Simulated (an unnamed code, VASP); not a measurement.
# Cross-check of SnTe between VASP and the unnamed code, part 2 of 2

Wanted: the spread between two codes on one cell, functional and k mesh. The cell is taken from a series of runs on this material, whose earlier steps may have relaxed, scaled, displaced or heated it; both programs get it as it stands.

VASP 6.6.1 and the unnamed code.

So far: The structure; VASP: single point, HF with an exact-exchange share of 1.

In doubt: the hybrid run may have settled on a false gap or state, so the values of those runs are not to be relied on.

## 3. The unnamed code: single point, HF with an exact-exchange share of 1

Level of this step: the unnamed code beside VASP: Kohn-Sham DFT, plane waves, HF (unnamed code).

The unnamed code runs on its PAW soft_1 files.

The same cell, functional, mesh and smearing now go to the unnamed code, which takes its cutoff from its data sets.

File input.yaml:

```yaml
crystal:
  lattice:
    - [0.0, 3.15085, 3.15085]
    - [3.15085, 0.0, 3.15085]
    - [3.15085, 3.15085, 0.0]
  atoms:
    - { symbol: Sn, position: [0.0, 0.0, 0.0] }
    - { symbol: Te, position: [0.5, 0.5, 0.5] }
kpoints:
  mp_grid: { grid: [4, 4, 4] }
  band_path:
    path:
      - [0.0, 0.0, 0.0]
      - [0.5, 0.0, 0.5]
      - [0.625, 0.25, 0.625]
      - [0.375, 0.375, 0.75]
      - [0.5, 0.5, 0.5]
      - [0.5, 0.25, 0.75]
    npoints: 1
hamiltonian:
  xc: hf
  pseudopotentials: { kind: paw, paw: { folder: soft_1 } }
scf:
  occupations: { method: fermi_dirac, width: 0.02 }
  n_extra_bands: 4
output:
  eigenvalues: true
```

On the command line:

```bash
$ dft run input.yaml --threads 24 --pin off --max-ram 82944MiB --backend cuda --events-out ev --progress --plain --runs-dir out --devices 1 --max-vram 78GiB
```

Numbers of over 12 decimals in the logs are rounded to 6 here.

The log of the run:

```text
scf.n_extra_bands = 4 over 15 filled bands (N_el = 30.0): the run solves 19 bands
GPUs: using 1 of 1 available (devices: 1).
Engine: dft, aarch64-unknown-linux-gnu
Pseudopotentials: kind: paw
Pseudopotential: Sn, paw, valence charge 14, recommended cutoff 420 eV (normal), soft_1/Sn.paw
Pseudopotential: Te, paw, valence charge 16, recommended cutoff 420 eV (normal), soft_1/Te.paw
Functional definition: HF
  exchange = exact_x
  correlation = 0
[...]
Crystal: 2 atoms, lattice volume = 62.562 Å³
Basis set: ecut = 420 eV, 1243 PW (Γ)
Bands: 19, of which v1, the nominal top of the filled ones, is band 15 counted from 1 (14 counted from 0)
Symmetry: 48 space group operations
Space group: Fm-3m (ITA 225), of the structure as read, at distance tolerance 4.0e-5 Å
k-points: 8 of 64
Non-local potential: Sn, projectors of the file, l = 0: 2, l = 1: 2, l = 2: 2, l = 3: 1
Non-local potential: Te, projectors of the file, l = 0: 2, l = 1: 2, l = 2: 2, l = 3: 1
PAW form: soft (Blöchl's): semilocal exchange-correlation on the pseudo side does not see the compensation charge
PAW frozen core: Sn, regenerated for the run's functional, and the local potential with it (the file was generated under x = pbe(κ = 0.804, μ = 0.219515), c = pbe(β = 0.066725))
PAW frozen core: Te, regenerated for the run's functional, and the local potential with it (the file was generated under x = pbe(κ = 0.804, μ = 0.219515), c = pbe(β = 0.066725))
PAW one-centre angular grid: Sn, 590 points (default); XC on 64 Gauss nodes
PAW one-centre angular grid: Te, 590 points (default); XC on 64 Gauss nodes
Initial density: superposition of atomic densities (chi_scale 0.1, normalization cell, long waves kept (reshape's long-wave potential 0.00 eV rms))
Initial wavefunctions: pseudopotential atomic-orbital guess
[...]
Functional: x = pbe(κ = 0.804, μ = 0.219515), c = none, warm-up for x = 0 pbe(κ = 0.804, μ = 0.219515) + 1 exact, c = none
iter 1 solved again at ethr=3.66e-4 eV; its pass at ethr=1.00e-1 eV (dr2=1.10e-1 eV) is discarded
SCF iter   1: F=—  HF=-12854.862358 eV  |F-HF|=—  |Δ(HF+E_count)|=         —  Δρ=1.18e-2  dr2=1.08e-1  ethr=3.66e-4  ⟨swp⟩=5.8  Hψ=947  notcnv=0
preconditioner: auto → Kerker (q_TF=auto, 2.414 Å⁻¹)  [metal: Δε(μ)=0.037 eV  Ē_g=8.764 eV  σ=0.020 eV  W_gap=0.43  n_scr=14 (ndim 8)  ℏωp=14.8 eV  f_vac=0.000  D(μ)=2.54/eV (n_scr^D=14)]
SCF iter   2: F=—  HF=-12854.858134 eV  |F-HF|=—  |Δ(HF+E_count)|=   4.22e-3  Δρ=7.87e-3  dr2=5.46e-2  ethr=3.60e-4  ⟨swp⟩=2.0  Hψ=304  notcnv=0
preconditioner: auto → none  [insulator: Δε(μ)=0.046 eV  Ē_g=8.757 eV  σ=0.020 eV  W_gap=0.52  n_scr=14 (ndim 8)  ℏωp=14.8 eV  f_vac=0.000  D(μ)=2.29/eV (n_scr^D=14)]
iter 3 solved again at ethr=5.23e-6 eV; its pass at ethr=1.82e-4 eV (dr2=1.57e-3 eV) is discarded
[...]
SCF iter   8: F=-12854.866128 eV  HF=-12854.866128 eV  |F-HF|=1.27e-11  |Δ(HF+E_count)|=   1.38e-8  Δρ=3.28e-7  dr2=6.26e-11  ethr=9.99e-12  ⟨swp⟩=3.9  Hψ=330  notcnv=0
SCF 1 converged in 8 iterations: F = -12854.866128 eV  dr2 = 6.26e-11
  greatest PAW one-centre occupation: 0.998 electrons in one spin orbital (limit 2), on the Te atom at site 1 (counted from 0), in its partial waves of l = 2
[...]
Exchange kernel: α = 1.0000, full range, Wigner–Seitz truncation, v(0) = 8741.2641 eV·Å³, q-mesh 4×4×4, nearest image of the exchange supercell L = 17.82 Å, pair-density grid 18×18×18, without the augmentation charges, whose exchange is taken in its separable form by FFT convolution over the k-point mesh (sized by the pseudopotential files, 25×25×25 at the most), smooth part of the exact exchange by density-matrix convolution in up to 1.58 GiB of GPU memory as planned if the GPU has room (build and FFT work areas not counted)
Frozen-core exchange: fock
iter 1 solved again at ethr=1.92e-4 eV; its pass at ethr=1.00e-1 eV (dr2=5.76e-2 eV) is discarded
[...]
SCF iter   5: F=-12882.557618 eV  HF=-12882.557618 eV  |F-HF|=3.45e-8  |Δ(HF+E_count)|=   3.66e-8  Δρ=1.61e-5  dr2=6.35e-8  ethr=5.35e-9  ⟨swp⟩=3.6  Hψ=436  notcnv=0
SCF 2 converged in 5 iterations: F = -12882.557618 eV  dr2 = 6.35e-8
hybrid outer 1: dexx = +2.022e-1 eV, tail = 3.53e-1 eV
[...]
Exchange kernel: α = 1.0000, full range, Wigner–Seitz truncation, v(0) = 8741.2641 eV·Å³, q-mesh 4×4×4, nearest image of the exchange supercell L = 17.82 Å, pair-density grid 18×18×18, without the augmentation charges, whose exchange is taken in its separable form by FFT convolution over the k-point mesh (sized by the pseudopotential files, 25×25×25 at the most), smooth part of the exact exchange by density-matrix convolution in up to 1.58 GiB of GPU memory as planned if the GPU has room (build and FFT work areas not counted)
Frozen-core exchange: fock
SCF iter   1: F=—  HF=-12882.837271 eV  |F-HF|=—  |Δ(HF+E_count)|=         —  Δρ=4.19e-3  dr2=4.12e-2  ethr=5.88e-3  ⟨swp⟩=2.2  Hψ=306  notcnv=0
[...]
SCF iter   6: F=-12882.834413 eV  HF=-12882.834413 eV  |F-HF|=1.21e-8  |Δ(HF+E_count)|=   1.44e-7  Δρ=6.48e-6  dr2=1.26e-8  ethr=7.95e-10  ⟨swp⟩=3.6  Hψ=380  notcnv=0
SCF 3 converged in 6 iterations: F = -12882.834413 eV  dr2 = 1.26e-8
hybrid outer 2: dexx = +3.234e-2 eV, tail = 5.74e-2 eV, Δε = 5.77e-1 eV (about 4.29e-1 eV left of the loop's levels)
[...]
Frozen-core exchange: fock
SCF iter   1: F=—  HF=-12882.882741 eV  |F-HF|=—  |Δ(HF+E_count)|=         —  Δρ=1.82e-3  dr2=1.00e-2  ethr=9.57e-4  ⟨swp⟩=2.4  Hψ=307  notcnv=0
[...]
SCF 4 stopped early in 3 iterations: F = -12882.891377 eV  dr2 = 2.71e-3
hybrid outer 3: dexx = +1.698e-2 eV, tail = 4.69e-2 eV, Δε = 1.62e-1 eV (about 6.18e-2 eV left of the loop's levels)
[...]
Frozen-core exchange: fock
SCF iter   1: F=—  HF=-12882.894568 eV  |F-HF|=—  |Δ(HF+E_count)|=         —  Δρ=6.85e-4  dr2=1.01e-3  ethr=9.76e-5  ⟨swp⟩=2.5  Hψ=308  notcnv=0
[...]
SCF iter   7: F=—  HF=-12882.895178 eV  |F-HF|=—  |Δ(HF+E_count)|=   5.59e-6  Δρ=5.95e-6  dr2=1.87e-5  ethr=6.38e-9  ⟨swp⟩=3.8  Hψ=327  notcnv=0
Mixer restart at iter 7: flushing history
SCF iter   8: F=—  HF=-12882.895216 eV  |F-HF|=—  |Δ(HF+E_count)|=   3.80e-5  Δρ=4.81e-5  dr2=9.49e-6  ethr=3.20e-11  ⟨swp⟩=5.4  Hψ=664  notcnv=0
SCF iter   9: F=-12882.895225 eV  HF=-12882.895226 eV  |F-HF|=9.54e-7  |Δ(HF+E_count)|=   9.54e-6  Δρ=3.39e-5  dr2=2.46e-6  ethr=3.20e-11  ⟨swp⟩=5.5  Hψ=651  notcnv=0
SCF 5 stopped early in 9 iterations: F = -12882.895225 eV  dr2 = 2.46e-6
hybrid outer 4: dexx = +1.323e-3 eV, tail = 9.16e-5 eV, Δε = 7.55e-2 eV (about 2.42e-2 eV left of the loop's levels)
[...]
Frozen-core exchange: fock
SCF iter   1: F=—  HF=-12882.895259 eV  |F-HF|=—  |Δ(HF+E_count)|=         —  Δρ=2.39e-5  dr2=9.95e-7  ethr=3.27e-7  ⟨swp⟩=3.0  Hψ=314  notcnv=0
[...]
SCF iter   2: F=—  HF=-12882.895260 eV  |F-HF|=—  |Δ(HF+E_count)|=   1.30e-6  Δρ=1.36e-5  dr2=2.69e-7  ethr=1.66e-9  ⟨swp⟩=4.1  Hψ=422  notcnv=0
SCF iter   3: F=—  HF=-12882.895261 eV  |F-HF|=—  |Δ(HF+E_count)|=   5.03e-7  Δρ=7.55e-6  dr2=1.39e-7  ethr=3.37e-10  ⟨swp⟩=4.1  Hψ=353  notcnv=0
iter 4 solved again at ethr=1.38e-11 eV; its pass at ethr=2.34e-10 eV (dr2=4.13e-9 eV) is discarded
SCF iter   4: F=-12882.895261 eV  HF=-12882.895261 eV  |F-HF|=6.55e-9  |Δ(HF+E_count)|=   6.80e-9  Δρ=2.82e-6  dr2=1.12e-8  ethr=1.38e-11  ⟨swp⟩=3.9  Hψ=698  notcnv=0
SCF 6 converged in 4 iterations: F = -12882.895261 eV  dr2 = 1.12e-8
hybrid outer 5: dexx = +3.567e-6 eV, tail = 9.20e-8 eV, Δε = 3.57e-3 eV (about 5.09e-4 eV left of the loop's levels)
WARN: The gap between the highest filled level (band 14 at k=2, 9.426 eV) and the lowest unfilled level (band 15 at k=2, 13.352 eV, tied with bands 15 to 16) of the accepted state, 3.925 eV, is under twice the 2.183 eV by which the exchange kernel's term at q+G=0 lowers a full level on this exchange mesh (bands and k-points counted from 0, the k-points as the SCF solved them, reduced by symmetry). The two levels stand at one k-point, and across its cell the momentum couples them by less than the term lowers a full one, as the partners into which spin-orbit coupling or a strain splits one shell or, near the whole of exact exchange, an s and a p level; [rest of the remark cut]
[...]
NSCF: frozen V_eff on 6 k-points
hybrid SCF converged: 5 outer / 27 inner (+8 warm-up), last move |dexx| = 3.57e-6 eV, tail = 9.20e-8 eV
Stability not checked: this state was not tested for a lower state beside it, because the functional holds exact exchange (a hybrid, or Hartree-Fock), whose exchange loop this test does not read (fock_operator; see scf.lower_state_search)
Free energy (F): -12882.895261 eV
Frozen-core exchange: fock
Harris-Foulkes:  -12882.895261 eV  (|F-HF|=6.55e-9)
Internal energy: -12882.895261 eV  (E = F + TS)
E sigma→0 (E₀):  -12882.895261 eV
Fermi energy:    11.381644 eV
--- Per-component energies (eV) ---
  E_band       = -592.541121
  E_kinetic    = 338.327117
  E_local      = -2656.973241  (includes V_loc(G=0)·N_el)
  E_nonlocal   = 187.350423
  E_hartree    = 1341.905102
  E_xc         = 0.000000
  E_vxc        = 0.000000  (∫ρ·V_xc dr)
  E_exx        = -376.053372  (= α·E_x^exact, valence–valence)
  E_paw        = -8792.771838  (= ΣΔE_a)
  E_vpaw       = -392.950006  (= ΣTr[D̂ρ^β])
  E_aug_tail   = 0.000379  (compensation charges beyond the density's cutoff)
  E_ewald      = -2925.490525
  E_core_change = 0.810696  (= ΣΔE_core)
  E_smearing   = -0.000000  (= −TS)
  E_closure    = -0.000000  (closes the sum)
  Σ components = -12882.895261   (vs F -12882.895261, Δ=0.00e0)
--- Band table (eV; the first three rows and the last of 8) ---
  k-point 0: bands = [... 11 lower, 3.2648, 5.5093, 5.5093, 5.5093, 17.8304, 17.8304, 17.8304, 18.8343]
  k-point 1: bands = [... 11 lower, -0.5214, 5.6906, 5.6906, 8.2629, 14.9970, 14.9970, 15.1865, 19.4559]
  k-point 2: bands = [... 11 lower, -3.2611, 5.9114, 5.9114, 9.4265, 13.3515, 13.3515, 13.3993, 22.8418]
  k-point 7: bands = [... 11 lower, -1.6729, 1.6303, 1.6303, 7.6909, 14.2345, 18.9202, 18.9202, 21.2692]
```

Wall time 5.7 s (1 × NVIDIA GB200 (shared by up to 2 runs) with 24 threads of Arm Neoverse V2, shared host); peak memory 1.2 GiB.

The column dr2 measures how far the density is from self-consistency, as an energy; F and HF (Harris–Foulkes) agree once it is small.

## 4. Side by side

Known differences besides the potentials themselves: exact exchange at q = 0 is treated differently, which shows on coarse meshes; VASP keeps PBE cores, the unnamed code makes them for the functional; the data sets hold 30 valence electrons in the unnamed code (on its PAW soft_1 files) and 20 in VASP; the cutoff is 420 eV in the unnamed code and 400 eV in VASP; VASP takes a coarser grid for exact exchange (PRECFOCK = Fast). Total energies have different zeros and are not compared.

The two programs side by side:

```
              quantity  unnamed  VASP  difference
gap on the k mesh (eV)   3.925  3.658      +0.267
```

A gap on the mesh is an upper bound, since the band edges may lie between its points.

## 5. Summary of results

- difference in gap on the k mesh (single point, HF with an exact-exchange share of 1): 0.27 eV

What this shows: The difference in gap on the k mesh is 0.27 eV (single point, HF with an exact-exchange share of 1), beyond the 0.08 eV picked in this series as the mark of a large difference. The data sets hold unlike numbers of valence electrons (30 in the unnamed code and 20 in VASP), so part of the differences may come from the potentials. What causes the difference of the single point, HF with an exact-exchange share of 1 pair stays open here. Such differences can come from data sets, numerical settings and the points named under the comparisons, not from the functional's error against experiment.

[Lines on the potential files, build, host, timing and source positions are cut from VASP's logs without a mark.]

[Logs are printed without paths, hosts, clocks, repeated set-up lines and the standing remarks that a program may print on its own settings, such as how far it seeks lower states.]

[Hosts, paths, dates, database ids (printed as entryN), source tags and the programs' standing remarks are cut or masked in the printed files.]

[VASP runs that did not converge can be left out without a line of their own.]
